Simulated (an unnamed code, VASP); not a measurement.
**Cross-check of Ca3PPb between VASP and the unnamed code**

One calculation is typed for both programs; each brings its own data sets. How far apart do they land? The cell is taken from a series of runs on this material, whose earlier steps may have relaxed, scaled, displaced or heated it; both programs get it as it stands.

Method: plane waves, with VASP 6.6.1 beside it; PBE, in the unnamed code.

The structure was built from a prototype and need not be the compound's stable phase.

## (1) Set-up

It takes space group Pm-3m (No. 221, cubic). The conventional cell has a = 5.170 Å, b = 5.170 Å, c = 5.170 Å, α = 90.00°, β = 90.00°, γ = 90.00°. Nearest to Pb lie 6 Ca at 2.59 Å. Nearest to Ca lie 2 Pb at 2.59 Å and 8 Ca at 3.66 Å and 4 P at 3.66 Å. Nearest to P lie 12 Ca at 3.66 Å. As first built, before any earlier steps moved the atoms or strained the cell (in the runner's words): all N replaced by P in the Pm-3m structure of Ca3PbN. Farther neighbours are not listed.

Structure file:

```cif
data_structure
_symmetry_space_group_name_H-M 'P 1'
_symmetry_Int_Tables_number 1
_cell_length_a 5.1705
_cell_length_b 5.1705
_cell_length_c 5.1705
_cell_angle_alpha 90.000
_cell_angle_beta 90.000
_cell_angle_gamma 90.000
_cell_volume 138.23
loop_
_atom_site_label
_atom_site_type_symbol
_atom_site_fract_x
_atom_site_fract_y
_atom_site_fract_z
_atom_site_occupancy
Pb1 Pb 0.50000 0.50000 0.50000 1
Ca2 Ca 0.50000 0.50000 0.00000 1
Ca3 Ca 0.50000 0.00000 0.50000 1
Ca4 Ca 0.00000 0.50000 0.50000 1
P5 P 0.00000 0.00000 0.00000 1
```

## (2) VASP: relaxation of cell and atoms, PBE

The relaxed volume is the usual yardstick between codes: in a stiff, nearly cubic crystal its relative difference is about their pressure difference at one cell divided by the bulk modulus.

Lines of VASP's logs that name or quote its potential files are left out.

INCAR reads:

```
PREC = Accurate
ENCUT = 600
EDIFF = 1E-7
ISMEAR = -1
SIGMA = 0.05
LREAL = False
LASPH = True
NELM = 100
ALGO = Normal
ISIF = 3
LWAVE = False
LCHARG = False
GGA = PE
IBRION = 2
NSW = 70
EDIFFG = -0.02
```

POSCAR reads:

```
Ca3PPb
1.0
    5.1704926200      0.0000000000      0.0000000000
    0.0000000000      5.1704926200      0.0000000000
    0.0000000000      0.0000000000      5.1704926200
Pb Ca P
1 3 1
Direct
    0.5000000000      0.5000000000      0.5000000000
    0.5000000000      0.5000000000      0.0000000000
    0.5000000000      0.0000000000      0.5000000000
    0.0000000000      0.5000000000      0.5000000000
    0.0000000000      0.0000000000      0.0000000000
```

KPOINTS reads:

```
Automatic mesh
0
Gamma
  5 5 5
```

Potentials, in the order of the species: Pb_d, Ca_sv and P (PBE family, release 64).

Command:

```sh
$ mpirun -np 1 vasp_std > vasp.out
```

Numbers of over 12 decimals in the logs are rounded to 6 here.

The log of the run:

```text
[banner, memory and clock lines left out]
POSCAR found type information on POSCAR PbCaP
 POSCAR found :  3 types and       5 ions
 LDA part: xc-table for (Slater+PW92), standard interpolation
 POSCAR, INCAR and KPOINTS ok, starting setup
 FFT: planning ... GRIDC
 FFT: planning ... GRID_SOFT
 FFT: planning ... GRID
 WAVECAR not read
 entering main loop
N       E                     dE             d eps       ncg     rms          rms(c)
DAV:   1     0.587572347552E+03    0.58757E+03   -0.25985E+04   580   0.187E+03
DAV:   2     0.383873922366E+02   -0.54918E+03   -0.53936E+03   590   0.520E+02
DAV:   3    -0.902286900359E+01   -0.47410E+02   -0.45671E+02   928   0.148E+02
DAV:   4    -0.127784084789E+02   -0.37555E+01   -0.37331E+01  1019   0.326E+01
DAV:   5    -0.129784136624E+02   -0.20001E+00   -0.19982E+00   896   0.606E+00    0.676E+00
DAV:   6    -0.120836447292E+02    0.89477E+00   -0.20357E+00   760   0.584E+00    0.386E+00
DAV:   7    -0.118878163851E+02    0.19583E+00   -0.50230E-01   768   0.463E+00    0.153E+00
DAV:   8    -0.118729225646E+02    0.14894E-01   -0.11493E-01   784   0.240E+00    0.381E-01
DAV:   9    -0.118765682471E+02   -0.36457E-02   -0.19094E-02  1048   0.613E-01    0.150E-01
DAV:  10    -0.118766846549E+02   -0.11641E-03   -0.22006E-03   904   0.188E-01    0.875E-02
DAV:  11    -0.118768978885E+02   -0.21323E-03   -0.36486E-04   696   0.970E-02    0.246E-02
DAV:  12    -0.118769199406E+02   -0.22052E-04   -0.48369E-05   808   0.386E-02    0.738E-03
DAV:  13    -0.118769197002E+02    0.24042E-06   -0.33197E-06   872   0.877E-03    0.337E-03
DAV:  14    -0.118769193594E+02    0.34073E-06   -0.60958E-07   624   0.380E-03    0.977E-04
DAV:  15    -0.118769191670E+02    0.19241E-06   -0.63455E-08   456   0.199E-03    0.373E-04
DAV:  16    -0.118769191655E+02    0.15170E-08   -0.15180E-08   464   0.102E-03
   1 F= -.11876919E+02 E0= -.11864083E+02  d E =-.118769E+02
[...]
2 F= -.14279443E+02 E0= -.14258551E+02  d E =-.240252E+01
[...]
3 F= -.14321432E+02 E0= -.14302359E+02  d E =-.244451E+01
       N       E                     dE             d eps       ncg     rms          rms(c)
DAV:   1    -0.143482399108E+02   -0.26808E-01   -0.84205E-01   655   0.958E+00    0.838E-01
DAV:   2    -0.143284491172E+02    0.19791E-01   -0.74591E-02   820   0.245E+00    0.495E-01
DAV:   3    -0.143219715890E+02    0.64775E-02   -0.25198E-02   930   0.135E+00    0.391E-02
DAV:   4    -0.143222002988E+02   -0.22871E-03   -0.29484E-03   889   0.199E-01    0.474E-02
DAV:   5    -0.143222645128E+02   -0.64214E-04   -0.20767E-04  1034   0.586E-02    0.446E-02
DAV:   6    -0.143223416057E+02   -0.77093E-04   -0.15039E-04   894   0.559E-02    0.199E-02
DAV:   7    -0.143223519537E+02   -0.10348E-04   -0.34371E-05  1091   0.236E-02    0.973E-03
DAV:   8    -0.143223496024E+02    0.23513E-05   -0.91097E-06   875   0.132E-02    0.119E-03
DAV:   9    -0.143223494953E+02    0.10711E-06   -0.61250E-07   660   0.388E-03    0.106E-03
DAV:  10    -0.143223490292E+02    0.46617E-06   -0.92560E-08   448   0.220E-03    0.186E-04
DAV:  11    -0.143223490600E+02   -0.30823E-07   -0.32294E-08   385   0.150E-03
   4 F= -.14322349E+02 E0= -.14303049E+02  d E =-.244543E+01
[... lines that VASP prints between these steps are left out, but for these:]
 ZBRENT: interpolating
 reached required accuracy - stopping structural energy minimisation
```

From OUTCAR (step 2):

```text
 ion  position               nearest neighbor table
   1  0.500  0.500  0.500-   2 2.59   3 2.59   4 2.59   2 2.59   3 2.59   4 2.59
   2  0.500  0.500  0.000-   1 2.59   1 2.59
   3  0.500  0.000  0.500-   1 2.59   1 2.59
   4  0.000  0.500  0.500-   1 2.59   1 2.59
   5  0.000  0.000  0.000-

----------------------------------------------------------------------------------------

  volume of cell :     138.2279

  direct lattice vectors                    reciprocal lattice vectors
     5.170492620  0.000000000  0.000000000     0.193405169  0.000000000  0.000000000
     0.000000000  5.170492620  0.000000000     0.000000000  0.193405169  0.000000000
     0.000000000  0.000000000  5.170492620     0.000000000  0.000000000  0.193405169

 Following reciprocal coordinates:
            Coordinates               Weight
  0.000000  0.000000  0.000000      1.000000
  0.200000  0.000000  0.000000      6.000000
  0.400000  0.000000  0.000000      6.000000
  0.200000  0.200000  0.000000     12.000000
  0.400000  0.200000  0.000000     24.000000
  0.400000  0.400000  0.000000     12.000000
  0.200000  0.200000  0.200000      8.000000
  0.400000  0.200000  0.200000     24.000000
  0.400000  0.400000  0.200000     24.000000
  0.400000  0.400000  0.400000      8.000000
   k-points           NKPTS =     10   k-points in BZ     NKDIM =     10   number of bands    NBANDS=     29
   number of dos      NEDOS =    301   number of ions     NIONS =      5
   total plane-waves  NPLWV =  74088
   dimension x,y,z NGX =    42 NGY =   42 NGZ =   42
   dimension x,y,z NGXF=    84 NGYF=   84 NGZF=   84
   ions per type =               1   3   1
   NGX,Y,Z   is equivalent  to a cutoff of  13.50, 13.50, 13.50 a.u.
   NGXF,Y,Z  is equivalent  to a cutoff of  27.01, 27.01, 27.01 a.u.
 SYSTEM =  unknown system
[...]
27       3.6096      0.00000
     28       3.6274      0.00000
     29       4.2059      0.00000

 k-point     4 :       0.2000    0.2000    0.0000
  band No.  band energies     occupation
      1     -39.7336      2.00000
      2     -39.7284      2.00000
      3     -39.7280      2.00000
      4     -20.7766      2.00000
      5     -20.7707      2.00000
      6     -20.7677      2.00000
      7     -20.7594      2.00000
      8     -20.7562      2.00000
      9     -20.7502      2.00000
     10     -20.7169      2.00000
     11     -20.7002      2.00000
     12     -20.6969      2.00000
     13     -14.3248      2.00000
     14     -14.3012      2.00000
     15     -14.2191      2.00000
     16     -14.2191      2.00000
     17     -14.2172      2.00000
     18      -6.6276      2.00000
     19      -6.2090      2.00000
     20       0.3677      2.00000
     21       0.7915      2.00000
     22       1.0228      2.00000
     23       1.0763      1.99999
     24       1.8503      0.07461
     25       2.0321      0.00204
     26       2.9355      0.00000
     27       3.4819      0.00000
     28       3.5609      0.00000
     29       3.6853      0.00000

 k-point     5 :       0.4000    0.2000    0.0000
  band No.  band energies     occupation
      1     -39.7323      2.00000
      2     -39.7293      2.00000
      3     -39.7281      2.00000
      4     -20.7751      2.00000
      5     -20.7655      2.00000
      6     -20.7650      2.00000
      7     -20.7607      2.00000
      8     -20.7586      2.00000
      9     -20.7463      2.00000
     10     -20.7395      2.00000
     11     -20.7045      2.00000
     12     -20.7003      2.00000
     13     -14.3210      2.00000
     14     -14.2672      2.00000
     15     -14.2190      2.00000
     16     -14.2159      2.00000
     17     -14.2140      2.00000
     18      -6.4448      2.00000
     19      -6.2356      2.00000
     20      -0.0623      2.00000
     21       0.2823      2.00000
     22       1.2149      1.99984
     23       1.2219      1.99982
     24       1.5050      1.94960
     25       1.6221      1.57613
     26       3.3578      0.00000
     27       3.7021      0.00000
     28       3.8680      0.00000
     29       4.1427      0.00000

 k-point     6 :       0.4000    0.4000    0.0000
  band No.  band energies     occupation
      1     -39.7310      2.00000
      2     -39.7294      2.00000
      3     -39.7289      2.00000
      4     -20.7817      2.00000
      5     -20.7659      2.00000
      6     -20.7614      2.00000
      7     -20.7600      2.00000
      8     -20.7591      2.00000
      9     -20.7532      2.00000
     10     -20.7385      2.00000
     11     -20.7116      2.00000
     12     -20.7044      2.00000
     13     -14.3065      2.00000
     14     -14.2434      2.00000
     15     -14.2159      2.00000
     16     -14.2159      2.00000
     17     -14.2110      2.00000
     18      -6.2875      2.00000
     19      -6.2263      2.00000
     20      -0.3166      2.00000
     21      -0.2585      2.00000
     22       1.2011      1.99988
     23       1.4070      1.99275
     24       1.4299      1.98855
     25       1.6017      1.69644
     26       3.4543      0.00000
     27       3.8649      0.00000
     28       3.9895      0.00000
     29       4.0537      0.00000

------------------------ aborting loop because EDIFF is reached ----------------------------------------

  FORCE on cell =-STRESS in cart. coord.  units (eV):
  Direction    XX          YY          ZZ          XY          YZ          ZX
  --------------------------------------------------------------------------------------
  augment   189.59617   189.59617   189.59617    -0.00000    -0.00000    -0.00000
  -------------------------------------------------------------------------------------
  Total       -0.0151297     -0.0151297     -0.0151297      0.0000000      0.0000000      0.0000000
  in kB       -0.1225801     -0.1225801     -0.1225801      0.0000000      0.0000000      0.0000000
  external PRESSURE =      -0.1225801 kB  Pullay stress =       0.0000000 kB

 VOLUME and BASIS-vectors are now :
 -----------------------------------------------------------------------------
  energy-cutoff  :      600.00
  volume of cell :      197.75
      direct lattice vectors                 reciprocal lattice vectors
     5.826045598 -0.000000000 -0.000000000     0.171643010  0.000000000 -0.000000000
    -0.000000000  5.826045598 -0.000000000     0.000000000  0.171643010 -0.000000000
     0.000000000  0.000000000  5.826045598     0.000000000  0.000000000  0.171643010

 POSITION                                       TOTAL-FORCE (eV/Angst)
 -----------------------------------------------------------------------------------
      2.91302      2.91302      2.91302         0.000000      0.000000      0.000000
      2.91302      2.91302     -0.00000        -0.000000     -0.000000      0.000000
      2.91302     -0.00000      2.91302        -0.000000      0.000000      0.000000
      0.00000      2.91302      2.91302         0.000000      0.000000      0.000000
      0.00000      0.00000      0.00000        -0.000000     -0.000000      0.000000
 -----------------------------------------------------------------------------------
    total drift:                                0.000000     -0.000000     -0.000000

  FREE ENERGIE OF THE ION-ELECTRON SYSTEM (eV)
  ---------------------------------------------------
  free  energy   TOTEN  =       -14.3223490600 eV

  energy  without entropy=      -14.2837488814  energy(sigma->0) =      -14.30304897

 reached required accuracy - stopping structural energy minimisation

[... 4 further parts left out ...]
```

CONTCAR:

```
Ca3PPb
   1.00000000000000
     5.8260455979172221   -0.0000000000000000   -0.0000000000000000
    -0.0000000000000000    5.8260455979172221   -0.0000000000000000
     0.0000000000000000    0.0000000000000000    5.8260455979172221
  Pb              Ca              P
     1     3     1
Direct
     0.5000000000000000    0.5000000000000000    0.5000000000000000
     0.5000000000000000    0.5000000000000000    0.0000000000000000
     0.5000000000000000    0.0000000000000000    0.5000000000000000
     0.0000000000000000    0.5000000000000000    0.5000000000000000
     0.0000000000000000    0.0000000000000000    0.0000000000000000
```

[end of part 1 of 2]

[Lines on the potential files, build, host, timing and source positions are cut from VASP's logs without a mark.]

[Logs are printed without paths, hosts, clocks, repeated set-up lines and the standing remarks that a program may print on its own settings, such as how far it seeks lower states.]

[Hosts, paths, dates, database ids (printed as entryN), source tags and the programs' standing remarks are cut or masked in the printed files.]

[VASP runs that did not converge can be left out without a line of their own.]
